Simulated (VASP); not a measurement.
# BiPbIO2: what each functional gives, and what it costs, part 4 of 4

Aim: the band gap of BiPbIO2 at many levels of theory on one cell, with the cost of each. LASPH is on for some levels and off for others; the table marks which. The start is a computed cell from the Materials Project.

VASP 6.6.1, plane waves and PAW; the level of theory is named at each step.

So far, least gap on mesh and path (eV): step 2 (bands, level LDA) 1.65; step 4 (bands, level r2SCAN) 2.11; step 5 (bands, level TB-mBJ) 2.54; step 6 (bands, level BLYP) 1.83; step 7 (bands, level AM05) 1.73.

**8. Starting orbitals for the hybrid**

This step: PBEsol; plane waves and PAW (Bi_d, Pb_d, I, O) (VASP 6.6.1).

A hybrid converges badly from random orbitals, so a cheap semilocal run writes a WAVECAR on the same mesh first.

Contents of INCAR:

```
SYSTEM = BiPbIO2
PREC = Accurate
ENCUT = 520
EDIFF = 1E-05
NELM = 100
ISMEAR = 0
SIGMA = 0.02
LREAL = .FALSE.
ALGO = Normal
GGA = PS
NBANDS = 30
LORBIT = 11
LWAVE = .TRUE.
LCHARG = .FALSE.
KPAR = 8
```

Contents of POSCAR:

```
BiPbIO2
1.0
   -2.0367310000      2.0367310000      6.9416400000
    2.0367310000     -2.0367310000      6.9416400000
    2.0367310000      2.0367310000     -6.9416400000
Bi Pb I O
1 1 1 2
Direct
    0.3342220000      0.3342220000      0.0000000000
    0.6595680000      0.6595680000      0.0000000000
    0.9933470000      0.9933470000      0.0000000000
    0.7564310000      0.2564310000      0.5000000000
    0.2564310000      0.7564310000      0.5000000000
```

Contents of KPOINTS:

```
Automatic mesh
0
Gamma
5 5 5
0 0 0
```

The projector-augmented-wave data sets are Bi_d, Pb_d, I and O (PBE family, release 64).

The run is started by

```bash
> mpirun -np 8 vasp_std
```

Output:

```text
[... set-up lines as in an earlier step ...]
 entering main loop
       N       E                     dE             d eps       ncg     rms          rms(c)
DAV:   1     0.545299817496E+03    0.54530E+03   -0.23243E+04  1080   0.173E+03
DAV:   2     0.510330885749E+02   -0.49427E+03   -0.47202E+03  1098   0.477E+02
DAV:   3    -0.259085311065E+02   -0.76942E+02   -0.73020E+02  1452   0.193E+02
DAV:   4    -0.299174674260E+02   -0.40089E+01   -0.39771E+01  1264   0.460E+01
DAV:   5    -0.300823368570E+02   -0.16487E+00   -0.16479E+00  1458   0.102E+01    0.116E+01
DAV:   6    -0.262542388950E+02    0.38281E+01   -0.15543E+01  1618   0.474E+01    0.563E+00
DAV:   7    -0.260696386759E+02    0.18460E+00   -0.26230E+00  1376   0.121E+01    0.284E+00
DAV:   8    -0.260515748864E+02    0.18064E-01   -0.68066E-01  1336   0.500E+00    0.981E-01
DAV:   9    -0.260353933838E+02    0.16182E-01   -0.35321E-02  1698   0.226E+00    0.330E-01
DAV:  10    -0.260370364312E+02   -0.16430E-02   -0.10725E-02  1444   0.953E-01    0.179E-01
DAV:  11    -0.260366826430E+02    0.35379E-03   -0.16502E-03  1738   0.382E-01    0.429E-02
DAV:  12    -0.260367241339E+02   -0.41491E-04   -0.32348E-04  1310   0.108E-01    0.384E-02
DAV:  13    -0.260367183850E+02    0.57489E-05   -0.31622E-05  1128   0.518E-02
   1 F= -.26036718E+02 E0= -.26036718E+02  d E =-.271788E-33
 writing wavefunctions
```

Run time: 67 s. Hardware: 8 MPI ranks of AMD EPYC 7R43, shared host; peak memory 3.3 GiB; 8.4 min of CPU time.

Parts of OUTCAR (step 8):

```text
   k-points           NKPTS =     18   k-points in BZ     NKDIM =     18   number of bands    NBANDS=     30

   NELECT =      48.0000    total number of electrons

 E-fermi :   4.6900

 k-point     1 :       0.0000    0.0000    0.0000
  band No.  band energies     occupation
    ...
     20       3.0500      2.00000
     21       3.0500      2.00000
     22       4.0378      2.00000
     23       4.0378      2.00000
     24       4.0809      2.00000
     25       6.2319      0.00000
     26       8.9658      0.00000
     27       9.6649      0.00000
     28       9.6649      0.00000
     29      10.6071      0.00000
    ...

  Total       -2.4926461     -2.4926461     -2.0282804      0.0000000      0.0000000     -0.0000000
  in kB      -34.6722308    -34.6722308    -28.2129925      0.0000000      0.0000000     -0.0000000
  external PRESSURE =     -32.5191513 kB  Pullay stress =       0.0000000 kB

 POSITION                                       TOTAL-FORCE (eV/Angst)
 -----------------------------------------------------------------------------------
      0.00000      0.00000      4.64010        -0.000000     -0.000000     -0.335675
      0.00000      0.00000      9.15697         0.000000      0.000000      0.370600
      0.00000      0.00000     13.79091        -0.000000     -0.000000     -0.084615
     -0.00000      2.03673      3.56010        -0.000000     -0.000000      0.024845
      2.03673     -0.00000      3.56010        -0.000000     -0.000000      0.024845
 -----------------------------------------------------------------------------------
    total drift:                               -0.000001     -0.000001      0.002934

  FREE ENERGIE OF THE ION-ELECTRON SYSTEM (eV)
  ---------------------------------------------------
  free  energy   TOTEN  =       -26.0367183850 eV

  energy  without entropy=      -26.0367183850  energy(sigma->0) =      -26.03671839

[... 7 parts as in an earlier step ...]

[... 9 further parts left out ...]
```

The gap is read on the k-mesh alone, so it is an upper bound where the band edges lie off the mesh.

Numbers from this step:

| Quantity | Value |
| --- | --- |
| SCF cycles | 13 |
| bands | 30 |
| free energy (TOTEN) | -26.04 eV |
| Fermi energy | 4.69 eV |
| pressure | -3.252 GPa |
| valence top at k | -0.4, -0.4, 0.2 |
| least direct gap at k | 0, 0, 0 |
| gap on the k-mesh | 1.709 eV |
| least direct gap on the k-mesh | 2.151 eV |

Force by atom:

```csv
atom,x (eV/Å),y (eV/Å),z (eV/Å),size
Bi1,0.000,0.000,-0.336,0.336
Pb2,0.000,0.000,0.371,0.371
I3,0.000,0.000,-0.085,0.085
O4,0.000,0.000,0.025,0.025
O5,0.000,0.000,0.025,0.025
```

**9. Bands with HSE06**

This step: HSE06; plane waves and PAW (Bi_d, Pb_d, I, O) (VASP 6.6.1).

HSE06 mixes in a quarter of exact exchange at short range, at far higher cost; in semiconductors this cures much of the gap error, while metals seldom gain.

Contents of INCAR:

```
SYSTEM = BiPbIO2
PREC = Accurate
ENCUT = 520
EDIFF = 1E-06
NELM = 100
ISMEAR = 0
SIGMA = 0.02
LREAL = .FALSE.
ALGO = Normal
LHFCALC = .TRUE.
AEXX = 0.25
GGA = PE
HFSCREEN = 0.2
LASPH = .TRUE.
NBANDS = 30
PRECFOCK = Fast
LORBIT = 11
LWAVE = .FALSE.
LCHARG = .FALSE.
KPAR = 8
```

POSCAR is that of step 8.

KPOINTS is that of step 8.

Contents of KPOINTS_OPT:

```
Line mode
6
Line-mode
Reciprocal
  0.00000000   0.00000000   0.00000000 GAMMA
 -0.50000000   0.50000000   0.00000000 X

 -0.50000000   0.50000000   0.00000000 X
 -0.50000000   0.50000000  -0.04304405 Y

 -0.50000000   0.50000000  -0.04304405 Y
 -0.27152203   0.27152203  -0.27152203 S

 -0.27152203   0.27152203  -0.27152203 S
  0.00000000   0.00000000   0.00000000 GAMMA

  0.00000000   0.00000000   0.00000000 GAMMA
  0.50000000   0.50000000  -0.50000000 Z

  0.50000000   0.50000000  -0.50000000 Z
  0.27152203   0.72847797  -0.72847797 S1

  0.27152203   0.72847797  -0.72847797 S1
  0.00000000   0.50000000  -0.50000000 N

  0.00000000   0.50000000  -0.50000000 N
 -0.25000000   0.75000000  -0.25000000 P

 -0.25000000   0.75000000  -0.25000000 P
  0.04304405   0.95695595  -0.50000000 Y1

  0.04304405   0.95695595  -0.50000000 Y1
  0.50000000   0.50000000  -0.50000000 Z

 -0.50000000   0.50000000   0.00000000 X
 -0.25000000   0.75000000  -0.25000000 P
```

The WAVECAR or CHGCAR of an earlier step is read.

The run is started by

```bash
> mpirun -np 8 vasp_std
```

Output:

```text
[banner, memory and clock lines left out]
running    8 mpi-ranks, on    1 nodes
[...]
[... a notice as in an earlier step ...]

 LDA part: xc-table for (Slater+PW92), standard interpolation
 found WAVECAR, reading the header
 POSCAR, INCAR and KPOINTS ok, starting setup
[...]
reading WAVECAR
 the WAVECAR file was read successfully
 initial charge from wavefunction
 entering main loop
       N       E                     dE             d eps       ncg     rms          rms(c)
DAV:   1    -0.301879415788E+02   -0.30188E+02   -0.12981E+00  1498   0.118E+01    0.371E+00
DAV:   2    -0.301612041680E+02    0.26737E-01   -0.18221E-01  1406   0.363E+00    0.268E+00
DAV:   3    -0.301618637043E+02   -0.65954E-03   -0.75014E-02  1402   0.185E+00    0.169E+00
DAV:   4    -0.301592408192E+02    0.26229E-02   -0.50958E-03  1456   0.955E-01    0.926E-01
[...]
DAV:   8    -0.301587832165E+02    0.33748E-05   -0.34206E-05  1374   0.476E-02    0.109E-01
DAV:   9    -0.301587811737E+02    0.20429E-05   -0.16158E-05  1380   0.344E-02    0.582E-02
DAV:  10    -0.301587822468E+02   -0.10731E-05   -0.21260E-06  1064   0.118E-02    0.332E-02
```

Elapsed: 81 min, on 8 MPI ranks.

The run was cut off at its time limit.

More ranks or a longer limit would be the way on.

**10. Dielectric constant for the exchange share**

This step: PBEsol; plane waves and PAW (Bi_d, Pb_d, I, O) (VASP 6.6.1).

A dielectric-dependent hybrid needs the dielectric constant, which this PBEsol response run is meant to supply.

Contents of INCAR:

```
SYSTEM = BiPbIO2
PREC = Accurate
ENCUT = 520
EDIFF = 1E-08
NELM = 100
ISMEAR = 0
SIGMA = 0.01
LREAL = .FALSE.
ALGO = Normal
GGA = PS
NBANDS = 30
LORBIT = 11
LWAVE = .FALSE.
LCHARG = .FALSE.
KPAR = 8
LEPSILON = .TRUE.
```

POSCAR is that of step 9.

Contents of KPOINTS:

```
Automatic mesh
0
Gamma
14 14 14
0 0 0
```

The run is started by

```bash
> mpirun -np 8 vasp_std
```

Output:

```text
[... set-up lines as in an earlier step ...]
 entering main loop
       N       E                     dE             d eps       ncg     rms          rms(c)
DAV:   1     0.542242596794E+03    0.54224E+03   -0.23140E+04 14640   0.174E+03
DAV:   2     0.495938200848E+02   -0.49265E+03   -0.47061E+03 15184   0.475E+02
DAV:   3    -0.260799076494E+02   -0.75674E+02   -0.72103E+02 19358   0.192E+02
DAV:   4    -0.299337974629E+02   -0.38539E+01   -0.38263E+01 17416   0.452E+01
[...]
DAV:  16    -0.260413837652E+02   -0.37639E-07   -0.10716E-07 19634   0.278E-03    0.114E-03
DAV:  17    -0.260413837286E+02    0.36565E-07   -0.13529E-08 11312   0.140E-03    0.211E-04
DAV:  18    -0.260413837303E+02   -0.17490E-08   -0.59384E-09  8964   0.534E-04
   1 F= -.26041384E+02 E0= -.26041384E+02  d E =-.161545E-16
 Linear response reoptimize wavefunctions to high precision
DAV:   1    -0.260413837352E+02   -0.48640E-08   -0.14710E-09  9126   0.511E-04
DAV:   2    -0.260413837352E+02   -0.27285E-10   -0.28096E-10  8382   0.151E-04
 Linear response G [H, r] |phi>, progress :
  Direction:   1
       N       E                     dE             d eps       ncg     rms
RMM:   1    -0.180969286323E+03   -0.18097E+03    0.67995E+02 21992   0.225E+02
RMM:   2    -0.181007743904E+03   -0.38458E-01   -0.14336E+02 23545   0.859E+01
RMM:   3    -0.183580884696E+03   -0.25731E+01   -0.20013E+01 26550   0.286E+01
RMM:   4    -0.183992878283E+03   -0.41199E+00   -0.37464E+00 27476   0.113E+01
RMM:   5    -0.184027455431E+03   -0.34577E-01   -0.58101E-01 27953   0.454E+00
RMM:   6    -0.184043611770E+03   -0.16156E-01   -0.13547E-01 28086   0.200E+00
```

The job ended after 11 min (8 MPI ranks).

The run was cut off at its time limit.

More ranks or a longer limit would be the way on.

**11. Bands with HSE03**

This step: HSE03; plane waves and PAW (Bi_d, Pb_d, I, O) (VASP 6.6.1).

HSE03, as typed here, screens exact exchange more strongly than HSE06 (HFSCREEN 0.3 against 0.2).

Contents of INCAR:

```
SYSTEM = BiPbIO2
PREC = Accurate
ENCUT = 520
EDIFF = 1E-06
NELM = 100
ISMEAR = 0
SIGMA = 0.02
LREAL = .FALSE.
ALGO = Normal
LHFCALC = .TRUE.
AEXX = 0.25
GGA = PE
HFSCREEN = 0.3
LASPH = .TRUE.
NBANDS = 30
PRECFOCK = Fast
LORBIT = 11
LWAVE = .FALSE.
LCHARG = .FALSE.
KPAR = 8
```

POSCAR is that of step 10.

Contents of KPOINTS:

```
Automatic mesh
0
Gamma
5 5 5
0 0 0
```

KPOINTS_OPT is that of step 9.

The run is started by

```bash
> mpirun -np 8 vasp_std
```

Output:

```text
[... set-up lines as in an earlier step ...]
 entering main loop
       N       E                     dE             d eps       ncg     rms          rms(c)
DAV:   1    -0.292255525650E+02   -0.29226E+02   -0.12701E+00  1498   0.116E+01    0.355E+00
DAV:   2    -0.291924797403E+02    0.33073E-01   -0.16896E-01  1430   0.358E+00    0.253E+00
DAV:   3    -0.291946419260E+02   -0.21622E-02   -0.69717E-02  1390   0.175E+00    0.158E+00
DAV:   4    -0.291917327227E+02    0.29092E-02   -0.48736E-03  1464   0.963E-01    0.857E-01
DAV:   5    -0.291916904390E+02    0.42284E-04   -0.43408E-03  1372   0.494E-01    0.468E-01
DAV:   6    -0.291914987950E+02    0.19164E-03   -0.31427E-04  1576   0.191E-01    0.309E-01
DAV:   7    -0.291914904387E+02    0.83563E-05   -0.21396E-04  1390   0.101E-01    0.181E-01
```

Wall time 58 min (8 MPI ranks).

The run was cut off at its time limit.

More ranks or a longer limit would be the way on.

**12. The ladder as a table**

This step: ladder of functionals on one cell; plane waves and PAW (VASP 6.6.1).

No new run; the numbers come from the runs before.

A gap of 0 means none; cost is the wall time of each run, as given at its step, times its ranks, without the set-up around it; LASPH differs between rows, which moves results and costs too. Results by level, by row:

```csv
level,gap (eV),least direct gap (eV),pressure (GPa),cost (core minutes),LASPH
LDA,1.652,2.013,-5.27,46,off
PBEsol,1.674,2.075,-3.27,47.2,off
r2SCAN,2.106,2.524,-1.88,190,on
TB-mBJ,2.537,2.825,-,179,on
BLYP,1.835,2.198,3.82,65.9,off
AM05,1.727,2.113,-2.57,53.5,off
```

**13. Outcome**

```
gap, LDA    : 1.65 eV
gap, PBEsol : 1.67 eV
gap, r2SCAN : 2.11 eV
gap, TB-mBJ : 2.54 eV
gap, BLYP   : 1.83 eV
gap, AM05   : 1.73 eV
```

In words: For BiPbIO2 the functional decides between a gap of 1.65 eV (LDA) and 2.54 eV (TB-mBJ), while across these levels the cost spans a factor of 4.1. All levels use one geometry and one mesh, kept coarse to afford the hybrids, so no gap here is fully converged. Costs come from a shared host. Not obtained: HSE06, because the run hit its time limit. Not obtained: the dielectric constant with PBEsol, because the run hit its time limit. Not obtained: HSE03, because the run hit its time limit. Spin-orbit coupling is left out, and with elements this heavy it would split and shift bands near the edges, and it can change the kind of a small gap. These are single-particle gaps of a static lattice, without excitons or temperature. LASPH is on for some levels and off for others, so differences between them are not the functional's alone.

[Lines on the potential files, build, host, timing and source positions are cut from VASP's logs without a mark.]

[Logs are printed without paths, hosts, clocks, repeated set-up lines and the standing remarks that a program may print on its own settings, such as how far it seeks lower states.]

[Hosts, paths, dates, database ids (printed as entryN), source tags and the programs' standing remarks are cut or masked in the printed files.]

[A measured line is paired with the nearest computed mode of its activity, which favours agreement.]

[In band tables of VASP the shares of atoms and orbitals are scaled to a sum of 1 inside the atoms' spheres.]
